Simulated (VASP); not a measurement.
# Mn₃Sn: convergence, self-consistent run

Mn₃Sn, Fm-3m (no. 225), 4 atoms in the cell. PBE; PAW potentials Sn_d, Mn_pv (PBE set). VASP 6.6.1.

Wanted: energy within 0.2 meV/atom; Fermi level within 0.005 eV.

What the run is for: comparing ways to start; Accuracy asked: tight.

POSCAR:
```
Mn3Sn
1.0
    0.0000000000      3.0604960000      3.0604960000
    3.0604960000      0.0000000000      3.0604960000
    3.0604960000      3.0604960000      0.0000000000
Sn Mn
1 3
Direct
    0.0000000000      0.0000000000      0.0000000000
    0.5000000000      0.5000000000      0.5000000000
    0.2500000000      0.2500000000      0.2500000000
    0.7500000000      0.7500000000      0.7500000000
```

## How the run starts (with a second run first, the time holds both)

| How the run starts (with a second run first, the time holds both) | Energy less reference (meV/atom) | Fermi level (eV) | Time (s) |
|---|---|---|---|
| from scratch: 16 SCF iterations | 0.00 | 9.9745 | 71 |
| density of a coarse mesh (ICHARG 1): 16 + 12 SCF iterations | 0.00 | 9.9746 | 78 |
| orbitals of a lower cutoff (ISTART 1): 17 + 8 SCF iterations | 0.00 | 9.9746 | 80 |
| orbitals of a loose run: 12 + 10 SCF iterations | 0.00 | 9.9745 | 85 |

## Question

For each series: keep the first row unless others stay within the tolerance and take at least 30 % less time, and then take the fastest.

## Answer

- How the run starts (with a second run first, the time holds both): from scratch: 16 SCF iterations

The chosen settings are those of the reference run.

## The input

INCAR:
```
ALGO     = Normal         # electronic algorithm
EDIFF    = 1E-6           # SCF threshold, eV
ENCUT    = 400            # plane-wave cutoff, eV
GGA      = PE             # functional
GGA_COMPAT= F            
ISIF     = 2              # what is computed and relaxed
ISMEAR   = 1              # smearing method
ISPIN    = 2              # spin polarisation
LASPH    = T              # aspherical terms in the spheres
LCHARG   = F              # write CHGCAR
LMAXMIX  = 4              # l up to which the mixer works
LORBIT   = 11             # projections on sites
LREAL    = F              # projectors in reciprocal space
LWAVE    = F              # write WAVECAR
MAGMOM   = 0 4 4 4        # initial moments
NELM     = 200            # most SCF steps
PREC     = Accurate       # precision mode
SIGMA    = 0.1            # smearing width, eV
```

KPOINTS:
```
k-points
0
Gamma
  9 9 9
```

Commands:
```
cat potpaw_PBE.64/Sn_d/POTCAR potpaw_PBE.64/Mn_pv/POTCAR > POTCAR
mpirun -np 1 vasp_std > vasp.out
```

Limits: The moments start parallel; another order may lie lower.

The chosen input took VASP 6.6.1 71 s on 1 core (Intel Xeon Platinum 8488C (Sapphire Rapids)), a shared host.

## An input that fails: restart asked without its files

VASP's message: ERROR: charge density could not be read from file CHGCAR for ICHARG>10.

Changes against the starting input:
```
- NELM = 200
+ NELM = 60
+ ICHARG = 11
```
